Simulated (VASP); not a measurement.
LuFe2Si2, 5 atoms in the cell. It takes space group I4/mmm (No. 139, tetragonal). Conventional cell: a = 3.841 Å, b = 3.841 Å, c = 9.727 Å, α = 90.00°, β = 90.00°, γ = 90.00°. Around Lu (site symmetry 4/mmm) lie 8 Si at 2.98 Å and 8 Fe at 3.10 Å. Fe (site symmetry -4m2) is surrounded by 4 Si at 2.27 Å. Si (site symmetry 4mm) is surrounded by 4 Fe at 2.27 Å and 1 Si at 2.45 Å. The cell comes from a database or a generator and needn't be the stable form of this composition.

| Quantity | Value |
| --- | --- |
| Program | VASP 6.6.1 |
| Task | single point |
| Functional | PBE |
| Potentials or basis | VASP PAW PBE potentials, release 64 (Lu, Fe, Si) |
| Cutoff | 520 eV |
| k mesh | 6 × 6 × 6 |
| Occupations | gaussian, width 0.1 eV |
| Spin | collinear spin, typed start |
| Starting moments | [0.0, 4.0, 4.0, 0.0, 0.0] μB |
| Dipole correction | no |
| Further INCAR settings | ALGO = Normal; EDIFF = 1e-06; NBANDS = 36 |

Potentials or basis: VASP PAW PBE potentials, release 64 (Lu, Fe, Si).

Run with:

```bash
$ cat potpaw_PBE.64/Lu/POTCAR potpaw_PBE.64/Fe/POTCAR potpaw_PBE.64/Si/POTCAR > POTCAR
$ mpirun -np 1 vasp_std > vasp.out
```

Hardware: 1 thread of Intel(R) Xeon(R) Platinum 8488C (Sapphire Rapids), on a shared host.

Task: How long does it take, and how much memory?

Result: It took 5.1 min on 1 thread of Intel(R) Xeon(R) Platinum 8488C (Sapphire Rapids), on a shared host, peak memory 0.4 GiB. Counts: scf iterations 15, k points 30.
